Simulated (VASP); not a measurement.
# Lu2C (R-3m) in VASP: single point with LDA

Aim: the single point of Lu2C with LDA.

Everything below comes from runs of VASP 6.6.1. Logs are shortened: lines on timing, memory, paths and dates and some standing lists are left out, and cuts for length are marked.

## 1. The cell of the first run

It takes space group R-3m (No. 166, trigonal). The conventional cell has a = 3.495 Å, b = 3.495 Å, c = 17.513 Å, α = 90.00°, β = 90.00°, γ = 120.00°. Within 3.3 Å of Lu (site symmetry 3m) lie 3 C at 2.40 Å and 3 Lu at 3.29 Å. Within 3.2 Å of C (site symmetry -3m) lie 6 Lu at 2.40 Å.

## 2. Single point, LDA

Input file INCAR:

```
  PREC = Accurate
  ENCUT = 520
  EDIFF = 1E-6
  ISMEAR = -1
  SIGMA = 0.1
  LREAL = F
  LASPH = T
  NELM = 80
  ALGO = Normal
  ISIF = 2
  LWAVE = F
  LCHARG = F
  GGA = CA
  NBANDS = 34
```

Input file KPOINTS:

```
regular mesh
0
Gamma
  8 8 8
```

Input file POSCAR:

```
Lu2C
1.0
    1.7472500000      1.0087800000      5.8376800000
   -1.7472500000      1.0087800000      5.8376800000
    0.0000000000     -2.0175500000      5.8376800000
Lu C
2 1
Direct
    0.2408300000      0.2408300000      0.2408300000
    0.7591700000      0.7591700000      0.7591700000
    0.5000000000      0.5000000000      0.5000000000
```

Potentials or basis: VASP PAW PBE potentials, release 64 (Lu, C).

Started as:

```bash
$ cat potpaw_PBE.64/Lu/POTCAR potpaw_PBE.64/C/POTCAR > POTCAR
$ mpirun -np 1 vasp_std > vasp.out
```

OUTCAR:

```text
PREC = Accurate
   ENCUT = 520
   EDIFF = 1E-6
   ISMEAR = -1
   LREAL = F
   LASPH = T
   NELM = 80
   ISIF = 2
   GGA = CA

 ion  position               nearest neighbor table
   1  0.241  0.241  0.241-   3 2.40   3 2.40   3 2.40   2 3.29   2 3.29   2 3.29
   2  0.759  0.759  0.759-   3 2.40   3 2.40   3 2.40   1 3.29   1 3.29   1 3.29
   3  0.500  0.500  0.500-   1 2.40   1 2.40   2 2.40   2 2.40   1 2.40   2 2.40

  LATTYP: Found a trigonal (rhomboedric) cell.
 ALAT       =     6.1764898958
 COS(alpha) =     0.8399492921

  Lattice vectors:

 A1 = (   1.7472500000,   1.0087800000,   5.8376800000)
 A2 = (  -1.7472500000,   1.0087800000,   5.8376800000)
 A3 = (   0.0000000000,  -2.0175500000,   5.8376800000)

Analysis of symmetry for initial positions (statically):
=====================================================================
 Subroutine PRICEL returns:
 Original cell was already a primitive cell.

 Routine SETGRP: Setting up the symmetry group for a
 trigonal (rhombohedral) supercell.

 Subroutine GETGRP returns: Found 12 space group operations
 (whereof 12 operations were pure point group operations)
 out of a pool of 12 trial point group operations.

The static configuration has the point symmetry D_3d.

Analysis of symmetry for dynamics (positions and initial velocities):
=====================================================================
 Subroutine PRICEL returns:
 Original cell was already a primitive cell.

 Routine SETGRP: Setting up the symmetry group for a
 trigonal (rhombohedral) supercell.

 Subroutine GETGRP returns: Found 12 space group operations
 (whereof 12 operations were pure point group operations)
 out of a pool of 12 trial point group operations.

The dynamic configuration has the point symmetry D_3d.

 Subroutine INISYM returns: Found 12 space group operations
 (whereof 12 operations are pure point group operations),
 and found     1 'primitive' translations

----------------------------------------------------------------------------------------

                                     Primitive cell

  volume of cell :      61.7364

  direct lattice vectors                    reciprocal lattice vectors
     1.747250000  1.008780000  5.837680000     0.286163972  0.165216616  0.057100215
    -1.747250000  1.008780000  5.837680000    -0.286163972  0.165216616  0.057100215
     0.000000000 -2.017550000  5.837680000     0.000000000 -0.330433231  0.057100498

  length of vectors
     6.176489896  6.176489896  6.176488953     0.335330857  0.335330857  0.335330564

  position of ions in fractional coordinates (direct lattice)
     0.240830000  0.240830000  0.240830000
     0.759170000  0.759170000  0.759170000
     0.500000000  0.500000000  0.500000000

  ion indices of the primitive-cell ions
   primitive index   ion index
                 1           1
                 2           2
                 3           3

----------------------------------------------------------------------------------------

 KPOINTS: regular mesh

Automatic generation of k-mesh.
 Grid dimensions read from file:
 generate k-points for:    8    8    8

 Generating k-lattice:

  Cartesian coordinates                     Fractional coordinates (reciprocal lattice)
     0.035770496  0.020652077  0.007137527     0.125000000  0.000000000  0.000000000
    -0.035770496  0.020652077  0.007137527     0.000000000  0.125000000  0.000000000
     0.000000000 -0.041304154  0.007137562     0.000000000  0.000000000  0.125000000

  Length of vectors
     0.041916357  0.041916357  0.041916320

  Shift w.r.t. Gamma in fractional coordinates (k-lattice)
     0.000000000  0.000000000  0.000000000

 Subroutine IBZKPT returns following result:
 ===========================================

 Found     65 irreducible k-points:

 Following reciprocal coordinates:
            Coordinates               Weight
  0.000000  0.000000  0.000000      1.000000
  0.125000 -0.000000 -0.000000      6.000000
  0.250000 -0.000000 -0.000000      6.000000
  0.375000  0.000000  0.000000      6.000000
  0.500000 -0.000000 -0.000000      3.000000
  0.125000  0.125000 -0.000000      6.000000
[... 16 lines left out ...]
  0.250000  0.125000  0.125000      6.000000
  0.375000  0.125000  0.125000      6.000000
 [... further k-points ...]
   k-points           NKPTS =     65   k-points in BZ     NKDIM =     65   number of bands    NBANDS=     34
   number of dos      NEDOS =    301   number of ions     NIONS =      3
   total plane-waves  NPLWV = 110592
   dimension x,y,z NGX =    48 NGY =   48 NGZ =   48
   dimension x,y,z NGXF=    96 NGYF=   96 NGZF=   96
   ions per type =               2   1
   NGX,Y,Z   is equivalent  to a cutoff of  12.92, 12.92, 12.92 a.u.
   NGXF,Y,Z  is equivalent  to a cutoff of  25.84, 25.84, 25.84 a.u.
 SYSTEM =  unknown system
   PREC   = accura    normal or accurate (medium, high low for compatibility)
   ISTART =      0    job   : 0-new  1-cont  2-samecut
   ICHARG =      2    charge: 1-file 2-atom 10-const
   ISPIN  =      1    spin polarized calculation?
   LNONCOLLINEAR =      F non collinear calculations
   LSORBIT =      F    spin-orbit coupling
   LASPH  =      T    aspherical Exc in radial PAW
   ENCUT  =  520.0 eV  38.22 Ry    6.18 a.u.  11.48 11.48 11.48*2*pi/ulx,y,z
   NELM   =     80;   NELMIN=  2; NELMDL= -5     # of ELM steps
   EDIFF  = 0.1E-05   stopping-criterion for ELM
   LREAL  =      F    real-space projection
   EDIFFG = 0.1E-04   stopping-criterion for IOM
   NSW    =      0    number of steps for IOM
   IBRION =     -1    ionic relax: 0-MD 1-quasi-New 2-CG
   NFREE  =      0    steps in history (QN), initial steepest desc. (CG)
   ISIF   =      2    stress and relaxation
   ISYM   =      2    0-nonsym 1-usesym 2-fastsym
   POTIM  = 0.5000    time-step for ionic-motion
   TEBEG  =    0.0;   TEEND  =   0.0 temperature during run
   PSTRESS=    0.0 pullay stress
   NELECT =      54.0000    total number of electrons
   NUPDOWN=      -1.0000    fix difference up-down
   EMIN   =  10.00;   EMAX   =-10.00  energy-range for DOS
   EFERMI =   0.00;   METHOD = LEGACY
   ISMEAR =    -1;   SIGMA  =   0.10  broadening in eV -4-tet -1-fermi 0-gaus
   EFERMI_NEDOS =   21; number of points for ismear=-14 and -15
   IALGO  =     38    algorithm
   IMIX   =      4    mixing-type and parameters
     AMIX     =   0.40;   BMIX     =  1.00
     AMIX_MAG =   1.60;   BMIX_MAG =  1.00
  volume/ion in A,a.u.               =      20.58       138.87
  Fermi-wavevector in a.u.,A,eV,Ry     =   1.565641  2.958633 33.351037  2.451232
  Thomas-Fermi vector in A             =   2.668087
   LORBIT       =      0    0 simple, 1 ext, 2 COOP (PROOUT), +10 PAW based schemes
   GGA     = CA    functional components
   LHFCALC =     F    Hartree Fock is set to
   AEXX    =    0.0000 exact exchange contribution
   IVDW    =     0    specifies the selected vdW correction
   LEPSILON=     F    determine dielectric tensor
   LRPA    =     F    only Hartree local field effects (RPA)
 non-spin polarized calculation
  energy-cutoff  :      520.00
  volume of cell :       61.74
 maximum number of plane-waves:      1707
 NGX is ok and might be reduce to    48
   NGX = 23   NGY = 23   NGZ = 23

 number of electron      53.9999998 magnetization

 Free energy of the ion-electron system (eV)
  ---------------------------------------------------
  ext. energy  EPLUGINS =         0.00000000
  ---------------------------------------------------
  free energy    TOTEN  =       -21.60381072 eV

  energy without entropy =      -21.53208355  energy(sigma->0) =      -21.56794713

 E-fermi :   2.2121     XC(G=0): -11.3041

 val. band max:        2.1488662647   @ k =   0.5000   0.3750  -0.0000
 cond. band min:       2.2236072807   @ k =  -0.1250   0.5000   0.1250
 fundamental gap:      0.0747410160
 Fermi energy:         2.2120519524

 k-point     1 :       0.0000    0.0000    0.0000
  band No.  band energies     occupation
      1     -53.0060      2.00000
      2     -52.9710      2.00000
      3     -24.2040      2.00000
      4     -23.7495      2.00000
      5     -23.7495      2.00000
      6     -23.6800      2.00000
[... 26 lines left out ...]
     33       7.0043      0.00000
     34       7.8498      0.00000

 k-point     2 :       0.1250   -0.0000   -0.0000
  band No.  band energies     occupation
      1     -53.0020      2.00000
      2     -52.9695      2.00000
      3     -24.1815      2.00000
      4     -23.8157      2.00000
      5     -23.7668      2.00000
      6     -23.7352      2.00000
[... 26 lines left out ...]
     33       7.2359      0.00000
     34       8.1273      0.00000

 k-point     3 :       0.2500   -0.0000   -0.0000
  band No.  band energies     occupation
      1     -52.9920      2.00000
      2     -52.9664      2.00000
      3     -24.1330      2.00000
      4     -23.9598      2.00000
      5     -23.8528      2.00000
      6     -23.8071      2.00000
[... 26 lines left out ...]
     33       7.1936      0.00000
     34       8.1054      0.00000

 k-point     4 :       0.3750    0.0000    0.0000
  band No.  band energies     occupation
      1     -52.9805      2.00000
      2     -52.9647      2.00000
      3     -24.1436      2.00000
      4     -24.0777      2.00000
      5     -23.9047      2.00000
      6     -23.8459      2.00000
[... 26 lines left out ...]
     33       8.0023      0.00000
     34       8.2830      0.00000

 k-point     5 :       0.5000   -0.0000   -0.0000
  band No.  band energies     occupation
      1     -52.9744      2.00000
      2     -52.9653      2.00000
      3     -24.1863      2.00000
      4     -24.1152      2.00000
      5     -23.8740      2.00000
      6     -23.8616      2.00000
[... 621 lines left out ...]
 k-point    22 :       0.1250    0.1250    0.1250
  band No.  band energies     occupation
      1     -53.0055      2.00000
      2     -52.9715      2.00000
      3     -24.1922      2.00000
      4     -23.7483      2.00000
      5     -23.7483      2.00000
      6     -23.6833      2.00000
[... 26 lines left out ...]
     33       7.0167      0.00000
     34       7.6373      0.00000

 k-point    23 :       0.2500    0.1250    0.1250
  band No.  band energies     occupation
      1     -53.0013      2.00000
      2     -52.9702      2.00000
      3     -24.1647      2.00000
      4     -23.8179      2.00000
      5     -23.7626      2.00000
      6     -23.7382      2.00000
[... 26 lines left out ...]
     33       7.2019      0.00000
     34       7.7357      0.00000

 k-point    24 :       0.3750    0.1250    0.1250
  band No.  band energies     occupation
      1     -52.9911      2.00000
      2     -52.9672      2.00000
      3     -24.1222      2.00000
      4     -23.9590      2.00000
      5     -23.8496      2.00000
      6     -23.8040      2.00000
[... 26 lines left out ...]
     33       7.4771      0.00000
     34       7.7388      0.00000

 [... further k-points ...]

------------------------ aborting loop because EDIFF is reached ----------------------------------------

  FORCE on cell =-STRESS in cart. coord.  units (eV):
  Direction    XX          YY          ZZ          XY          YZ          ZX
  --------------------------------------------------------------------------------------
  -------------------------------------------------------------------------------------
  Total       -2.1841517     -2.1841578     -1.6338931      0.0000000     -0.0000009      0.0000000
  in kB      -56.6828607    -56.6830190    -42.4026121      0.0000000     -0.0000242      0.0000000
  external PRESSURE =     -51.9228306 kB  Pullay stress =       0.0000000 kB

 VOLUME and BASIS-vectors are now :
 -----------------------------------------------------------------------------
  energy-cutoff  :      520.00
  volume of cell :       61.74
      direct lattice vectors                 reciprocal lattice vectors
     1.747250000  1.008780000  5.837680000     0.286163972  0.165216616  0.057100215
    -1.747250000  1.008780000  5.837680000    -0.286163972  0.165216616  0.057100215
     0.000000000 -2.017550000  5.837680000     0.000000000 -0.330433231  0.057100498

 POSITION                                       TOTAL-FORCE (eV/Angst)
 -----------------------------------------------------------------------------------
      0.00000      0.00000      4.21767         0.000000     -0.000000     -0.250347
      0.00000      0.00001     13.29537         0.000000      0.000000      0.250347
      0.00000      0.00001      8.75652         0.000000      0.000000      0.000000
 -----------------------------------------------------------------------------------
    total drift:                                0.000000      0.000000     -0.000000

  FREE ENERGIE OF THE ION-ELECTRON SYSTEM (eV)
  ---------------------------------------------------
  free  energy   TOTEN  =       -21.6038107161 eV

  energy  without entropy=      -21.5320835490  energy(sigma->0) =      -21.56794713
```

It took 6.9 min on 1 thread of Intel Xeon Platinum 8259CL at 2.50GHz (Skylake/Cascade Lake), shared host; peak memory 0.34 GiB.

Results:

| Property | Result |
| --- | --- |
| Free energy | -21.6038 eV |
| Pressure | -5.2 GPa |
| Largest force | 0.250 eV/Å |
| Band gap on the k mesh | zero (bands 27 and 28 overlap by 0.21 eV) |

Forces on the atoms (eV/Å):
```
Lu   0.000  0.000 -0.250
Lu   0.000  0.000  0.250
C    0.000  0.000  0.000
```

Stress tensor (GPa, compression positive):
```
-5.67  0.00  0.00
 0.00 -5.67  0.00
 0.00  0.00 -4.24
```

Caveat: the cell stands under tension; the PAW data sets were made with another functional, which shifts forces and pressure a little; spin-orbit coupling is left out, which moves the levels of the heavy elements.
